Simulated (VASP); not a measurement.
# YAu (Pmmm) in VASP: single point with r2SCAN

Aim: the single point of YAu with r2SCAN.

Program: VASP 6.6.1. These are calculated values, not measurements. Logs are shortened: lines on timing, memory, paths and dates and some standing lists are left out, and cuts for length are marked.

## 1. The cell of the first run

It takes space group Pmmm (No. 47, orthorhombic). Conventional cell: a = 3.488 Å, b = 3.559 Å, c = 3.630 Å, α = 90.00°, β = 90.00°, γ = 90.00°. Within 4.1 Å of Y (site symmetry mmm) lie 8 Au at 3.08 Å and 6 Y at 3.49 to 3.63 Å. Within 4.1 Å of Au (site symmetry mmm) lie 8 Y at 3.08 Å and 6 Au at 3.49 to 3.63 Å.

## 2. Single point, r2SCAN (strain -0.0200 x Voigt [1, -1, 0, 0, 0, 0])

Input file POSCAR:

```
YAu
1.0
    3.4878200000      0.0000000000      0.0000000000
    0.0000000000      3.6301800000      0.0000000000
    0.0000000000      0.0000000000      3.5590000000
Y Au
1 1
Direct
    0.5000000000      0.5000000000      0.5000000000
    0.0000000000      0.0000000000      0.0000000000
```

Input file INCAR.step1:

```
  PREC = Accurate
  ENCUT = 520
  ISMEAR = 0
  SIGMA = 0.15
  LREAL = F
  LASPH = T
  NELM = 80
  NBANDS = 18
  GGA = PE
  ALGO = Normal
  EDIFF = 1E-4
  LWAVE = T
  LCHARG = F
```

Input file INCAR.step2:

```
  PREC = Accurate
  ENCUT = 520
  EDIFF = 1E-6
  ISMEAR = 0
  SIGMA = 0.15
  LREAL = F
  LASPH = T
  NELM = 80
  ALGO = Normal
  ISIF = 2
  LWAVE = F
  LCHARG = F
  METAGGA = R2SCAN
  LMIXTAU = T
  NBANDS = 18
  ISTART = 1
```

Input file KPOINTS:

```
Automatic mesh
0
Gamma
  14 14 14
```

Potentials or basis: VASP PAW PBE potentials, release 64 (Y_sv, Au).

Command:

```sh
> cat potpaw_PBE.64/Y_sv/POTCAR potpaw_PBE.64/Au/POTCAR > POTCAR
> cp INCAR.step1 INCAR
> mpirun -np 1 vasp_std > vasp.out
> cp INCAR.step2 INCAR
> mpirun -np 1 vasp_std > vasp.out
```

OUTCAR:

```text
PREC = Accurate
   ENCUT = 520
   EDIFF = 1E-6
   ISMEAR = 0
   LREAL = F
   LASPH = T
   NELM = 80
   ISIF = 2
   METAGGA = R2SCAN
   ISTART = 1

 ion  position               nearest neighbor table
   1  0.500  0.500  0.500-   2 3.08   2 3.08   2 3.08   2 3.08   2 3.08   2 3.08   2 3.08   2 3.08

   2  0.000  0.000  0.000-   1 3.08   1 3.08   1 3.08   1 3.08   1 3.08   1 3.08   1 3.08   1 3.08

  LATTYP: Found a simple orthorhombic cell.
 ALAT       =     3.4878200000
 B/A-ratio  =     1.0204081633
 C/A-ratio  =     1.0408163265

  Lattice vectors:

 A1 = (  -3.4878200000,   0.0000000000,   0.0000000000)
 A2 = (   0.0000000000,   0.0000000000,   3.5590000000)
 A3 = (   0.0000000000,   3.6301800000,   0.0000000000)

Analysis of symmetry for initial positions (statically):
=====================================================================
 Subroutine PRICEL returns:
 Original cell was already a primitive cell.

 Routine SETGRP: Setting up the symmetry group for a
 simple orthorhombic supercell.

 Subroutine GETGRP returns: Found  8 space group operations
 (whereof  8 operations were pure point group operations)
 out of a pool of  8 trial point group operations.

The static configuration has the point symmetry D_2h.

Analysis of symmetry for dynamics (positions and initial velocities):
=====================================================================
 Subroutine PRICEL returns:
 Original cell was already a primitive cell.

 Routine SETGRP: Setting up the symmetry group for a
 simple orthorhombic supercell.

 Subroutine GETGRP returns: Found  8 space group operations
 (whereof  8 operations were pure point group operations)
 out of a pool of  8 trial point group operations.

The dynamic configuration has the point symmetry D_2h.

 Subroutine INISYM returns: Found  8 space group operations
 (whereof  8 operations are pure point group operations),
 and found     1 'primitive' translations

----------------------------------------------------------------------------------------

                                     Primitive cell

  volume of cell :      45.0620

  direct lattice vectors                    reciprocal lattice vectors
     3.487820000  0.000000000  0.000000000     0.286712044  0.000000000  0.000000000
     0.000000000  3.630180000  0.000000000     0.000000000  0.275468434  0.000000000
     0.000000000  0.000000000  3.559000000     0.000000000  0.000000000  0.280977803

  length of vectors
     3.487820000  3.630180000  3.559000000     0.286712044  0.275468434  0.280977803

  position of ions in fractional coordinates (direct lattice)
     0.500000000  0.500000000  0.500000000
     0.000000000  0.000000000  0.000000000

  ion indices of the primitive-cell ions
   primitive index   ion index
                 1           1
                 2           2

----------------------------------------------------------------------------------------

 KPOINTS: Automatic mesh

Automatic generation of k-mesh.
 Grid dimensions read from file:
 generate k-points for:   14   14   14

 Generating k-lattice:

  Cartesian coordinates                     Fractional coordinates (reciprocal lattice)
     0.020479432  0.000000000  0.000000000     0.071428571  0.000000000  0.000000000
     0.000000000  0.019676317  0.000000000     0.000000000  0.071428571  0.000000000
     0.000000000  0.000000000  0.020069843     0.000000000  0.000000000  0.071428571

  Length of vectors
     0.020479432  0.019676317  0.020069843

  Shift w.r.t. Gamma in fractional coordinates (k-lattice)
     0.000000000  0.000000000  0.000000000

 Subroutine IBZKPT returns following result:
 ===========================================

 Found    512 irreducible k-points:

 Following reciprocal coordinates:
            Coordinates               Weight
  0.000000  0.000000  0.000000      1.000000
  0.071429  0.000000  0.000000      2.000000
  0.142857  0.000000  0.000000      2.000000
  0.214286  0.000000  0.000000      2.000000
  0.285714  0.000000  0.000000      2.000000
  0.357143  0.000000  0.000000      2.000000
[... 16 lines left out ...]
  0.428571  0.142857  0.000000      4.000000
  0.500000  0.142857  0.000000      2.000000
 [... further k-points ...]
   k-points           NKPTS =    512   k-points in BZ     NKDIM =    512   number of bands    NBANDS=     18
   number of dos      NEDOS =    301   number of ions     NIONS =      2
   total plane-waves  NPLWV =  21952
   dimension x,y,z NGX =    28 NGY =   28 NGZ =   28
   dimension x,y,z NGXF=    56 NGYF=   56 NGZF=   56
   ions per type =               1   1
   NGX,Y,Z   is equivalent  to a cutoff of  13.35, 12.82, 13.08 a.u.
   NGXF,Y,Z  is equivalent  to a cutoff of  26.69, 25.65, 26.16 a.u.
 SYSTEM =  unknown system
   PREC   = accura    normal or accurate (medium, high low for compatibility)
   ISTART =      1    job   : 0-new  1-cont  2-samecut
   ICHARG =      0    charge: 1-file 2-atom 10-const
   ISPIN  =      1    spin polarized calculation?
   LNONCOLLINEAR =      F non collinear calculations
   LSORBIT =      F    spin-orbit coupling
   LASPH  =      T    aspherical Exc in radial PAW
   ENCUT  =  520.0 eV  38.22 Ry    6.18 a.u.   6.49  6.75  6.62*2*pi/ulx,y,z
   NELM   =     80;   NELMIN=  2; NELMDL=  0     # of ELM steps
   EDIFF  = 0.1E-05   stopping-criterion for ELM
   LREAL  =      F    real-space projection
[... 7 lines left out ...]
   TEBEG  =    0.0;   TEEND  =   0.0 temperature during run
   PSTRESS=    0.0 pullay stress
   NELECT =      22.0000    total number of electrons
   NUPDOWN=      -1.0000    fix difference up-down
   EMIN   =  10.00;   EMAX   =-10.00  energy-range for DOS
   EFERMI =   0.00;   METHOD = LEGACY
   ISMEAR =     0;   SIGMA  =   0.15  broadening in eV -4-tet -1-fermi 0-gaus
   EFERMI_NEDOS =   21; number of points for ismear=-14 and -15
   IALGO  =     38    algorithm
   IMIX   =      4    mixing-type and parameters
     AMIX     =   0.40;   BMIX     =  1.00
     AMIX_MAG =   1.60;   BMIX_MAG =  1.00
  volume/ion in A,a.u.               =      22.53       152.05
  Fermi-wavevector in a.u.,A,eV,Ry     =   1.289077  2.436003 22.609080  1.661720
  Thomas-Fermi vector in A             =   2.420992
   LORBIT       =      0    0 simple, 1 ext, 2 COOP (PROOUT), +10 PAW based schemes
   METAGGA = R2SCAN    functional components
   LHFCALC =     F    Hartree Fock is set to
   AEXX    =    0.0000 exact exchange contribution
   IVDW    =     0    specifies the selected vdW correction
   LEPSILON=     F    determine dielectric tensor
   LRPA    =     F    only Hartree local field effects (RPA)
 non-spin polarized calculation
 Gauss-broadening in eV      SIGMA  =   0.15
  energy-cutoff  :      520.00
  volume of cell :       45.06
 maximum number of plane-waves:      1234
 NGX is ok and might be reduce to    28
   NGX = 13   NGY = 13   NGZ = 13

 number of electron      22.0000000 magnetization

 Free energy of the ion-electron system (eV)
  ---------------------------------------------------
  ext. energy  EPLUGINS =         0.00000000
  ---------------------------------------------------
  free energy    TOTEN  =       -72.75192579 eV

  energy without entropy =      -72.74048968  energy(sigma->0) =      -72.74620774

 E-fermi :   6.4116     XC(G=0): -11.8699

 val. band max:        6.4096737056   @ k =   0.1429   0.3571   0.4286
 cond. band min:       6.4174539506   @ k =   0.1429   0.2857   0.2143
 fundamental gap:      0.0077802450
 Fermi energy:         6.4115903141

 k-point     1 :       0.0000    0.0000    0.0000
  band No.  band energies     occupation
      1     -38.2549      2.00000
      2     -17.4613      2.00000
      3     -17.4408      2.00000
      4     -17.4172      2.00000
      5      -1.5854      2.00000
      6       0.3570      2.00000
[... 10 lines left out ...]
     17      12.2748      0.00000
     18      12.7602      0.00000

 k-point     2 :       0.0714    0.0000    0.0000
  band No.  band energies     occupation
      1     -38.2532      2.00000
      2     -17.4597      2.00000
      3     -17.4393      2.00000
      4     -17.4392      2.00000
      5      -1.4942      2.00000
      6       0.3792      2.00000
[... 10 lines left out ...]
     17      12.5576      0.00000
     18      12.8942      0.00000

 k-point     3 :       0.1429    0.0000    0.0000
  band No.  band energies     occupation
      1     -38.2486      2.00000
      2     -17.5007      2.00000
      3     -17.4554      2.00000
      4     -17.4349      2.00000
      5      -1.2282      2.00000
      6       0.4392      2.00000
[... 10 lines left out ...]
     17      13.6147      0.00000
     18      13.9156      0.00000

 k-point     4 :       0.2143    0.0000    0.0000
  band No.  band energies     occupation
      1     -38.2419      2.00000
      2     -17.5881      2.00000
      3     -17.4490      2.00000
      4     -17.4286      2.00000
      5      -0.8130      2.00000
      6       0.5291      2.00000
[... 10 lines left out ...]
     17      14.7471      0.00000
     18      15.0382      0.00000

 k-point     5 :       0.2857    0.0000    0.0000
  band No.  band energies     occupation
      1     -38.2345      2.00000
      2     -17.6833      2.00000
      3     -17.4420      2.00000
      4     -17.4216      2.00000
      5      -0.3072      2.00000
      6       0.6341      2.00000
[... 10 lines left out ...]
     17      15.9382      0.00000
     18      16.2290      0.00000

 k-point     6 :       0.3571    0.0000    0.0000
  band No.  band energies     occupation
      1     -38.2278      2.00000
      2     -17.7676      2.00000
      3     -17.4357      2.00000
      4     -17.4153      2.00000
      5       0.1679      2.00000
      6       0.7343      2.00000
[... 10 lines left out ...]
     17      17.1817      0.00000
     18      17.4781      0.00000

 k-point     7 :       0.4286    0.0000    0.0000
  band No.  band energies     occupation
      1     -38.2232      2.00000
      2     -17.8250      2.00000
      3     -17.4313      2.00000
      4     -17.4109      2.00000
      5       0.4705      2.00000
      6       0.8075      2.00000
[... 10 lines left out ...]
     17      17.5429      0.00000
     18      17.9035      0.00000

 k-point     8 :       0.5000    0.0000    0.0000
  band No.  band energies     occupation
      1     -38.2215      2.00000
      2     -17.8453      2.00000
      3     -17.4297      2.00000
      4     -17.4093      2.00000
      5       0.5667      2.00000
      6       0.8346      2.00000
[... 10 lines left out ...]
     17      17.2630      0.00000
     18      17.7546      0.00000
[... 229 lines left out ...]
     17      13.1752      0.00000
     18      14.7013      0.00000

 k-point    20 :       0.2143    0.1429    0.0000
  band No.  band energies     occupation
      1     -38.2382      2.00000
      2     -17.5824      2.00000
      3     -17.5039      2.00000
      4     -17.4242      2.00000
      5      -0.5612      2.00000
      6       0.6384      2.00000
[... 10 lines left out ...]
     17      13.6113      0.00000
     18      15.5246      0.00000

 k-point    21 :       0.2857    0.1429    0.0000
  band No.  band energies     occupation
      1     -38.2309      2.00000
      2     -17.6749      2.00000
      3     -17.4953      2.00000
      4     -17.4166      2.00000
      5      -0.1345      2.00000
      6       0.7397      2.00000
[... 10 lines left out ...]
     17      14.4179      0.00000
     18      16.4761      0.00000

 k-point    22 :       0.3571    0.1429    0.0000
  band No.  band energies     occupation
      1     -38.2243      2.00000
      2     -17.7572      2.00000
      3     -17.4872      2.00000
      4     -17.4097      2.00000
      5       0.2358      2.00000
      6       0.8466      2.00000
[... 10 lines left out ...]
     17      15.1754      0.00000
     18      17.5107      0.00000

 k-point    23 :       0.4286    0.1429    0.0000
  band No.  band energies     occupation
      1     -38.2197      2.00000
      2     -17.8133      2.00000
      3     -17.4816      2.00000
      4     -17.4049      2.00000
      5       0.4624      2.00000
      6       0.9495      2.00000
[... 10 lines left out ...]
     17      15.7842      0.00000
     18      17.4814      0.00000

 k-point    24 :       0.5000    0.1429    0.0000
  band No.  band energies     occupation
      1     -38.2181      2.00000
      2     -17.8332      2.00000
      3     -17.4796      2.00000
      4     -17.4032      2.00000
      5       0.5354      2.00000
      6       1.0170      2.00000
[... 10 lines left out ...]
     17      16.0814      0.00000
     18      17.2477      0.00000

 [... further k-points ...]

------------------------ aborting loop because EDIFF is reached ----------------------------------------

  FORCE on cell =-STRESS in cart. coord.  units (eV):
  Direction    XX          YY          ZZ          XY          YZ          ZX
  --------------------------------------------------------------------------------------
  -------------------------------------------------------------------------------------
  Total        0.9404429      0.3032735      0.6205832      0.0000000      0.0000000      0.0000000
  in kB       33.4374246     10.7828816     22.0648198      0.0000000      0.0000000      0.0000000
  external PRESSURE =      22.0950420 kB  Pullay stress =       0.0000000 kB

 VOLUME and BASIS-vectors are now :
 -----------------------------------------------------------------------------
  energy-cutoff  :      520.00
  volume of cell :       45.06
      direct lattice vectors                 reciprocal lattice vectors
     3.487820000  0.000000000  0.000000000     0.286712044  0.000000000  0.000000000
     0.000000000  3.630180000  0.000000000     0.000000000  0.275468434  0.000000000
     0.000000000  0.000000000  3.559000000     0.000000000  0.000000000  0.280977803

 POSITION                                       TOTAL-FORCE (eV/Angst)
 -----------------------------------------------------------------------------------
      1.74391      1.81509      1.77950         0.000000      0.000000      0.000000
      0.00000      0.00000      0.00000         0.000000      0.000000      0.000000
 -----------------------------------------------------------------------------------
    total drift:                               -0.000000      0.000000      0.000000

  FREE ENERGIE OF THE ION-ELECTRON SYSTEM (eV)
  ---------------------------------------------------
  free  energy   TOTEN  =       -72.7519257913 eV

  energy  without entropy=      -72.7404896817  energy(sigma->0) =      -72.74620774
```

Wall time 32 min (1 thread of Intel Xeon 8259CL, shared host); peak memory 0.58 GiB.

What came out:

```
Free energy            : -72.7519 eV
Pressure               : 2.2 GPa
Band gap on the k mesh : zero (bands 11 and 12 overlap by 2.87 eV)
```

Caveat: the cell differs from its parent crystal (strain -0.0200 x Voigt [1, -1, 0, 0, 0, 0]); the PAW data sets were made with another functional, which shifts forces and pressure a little; spin-orbit coupling is left out, which moves the levels of the heavy elements.
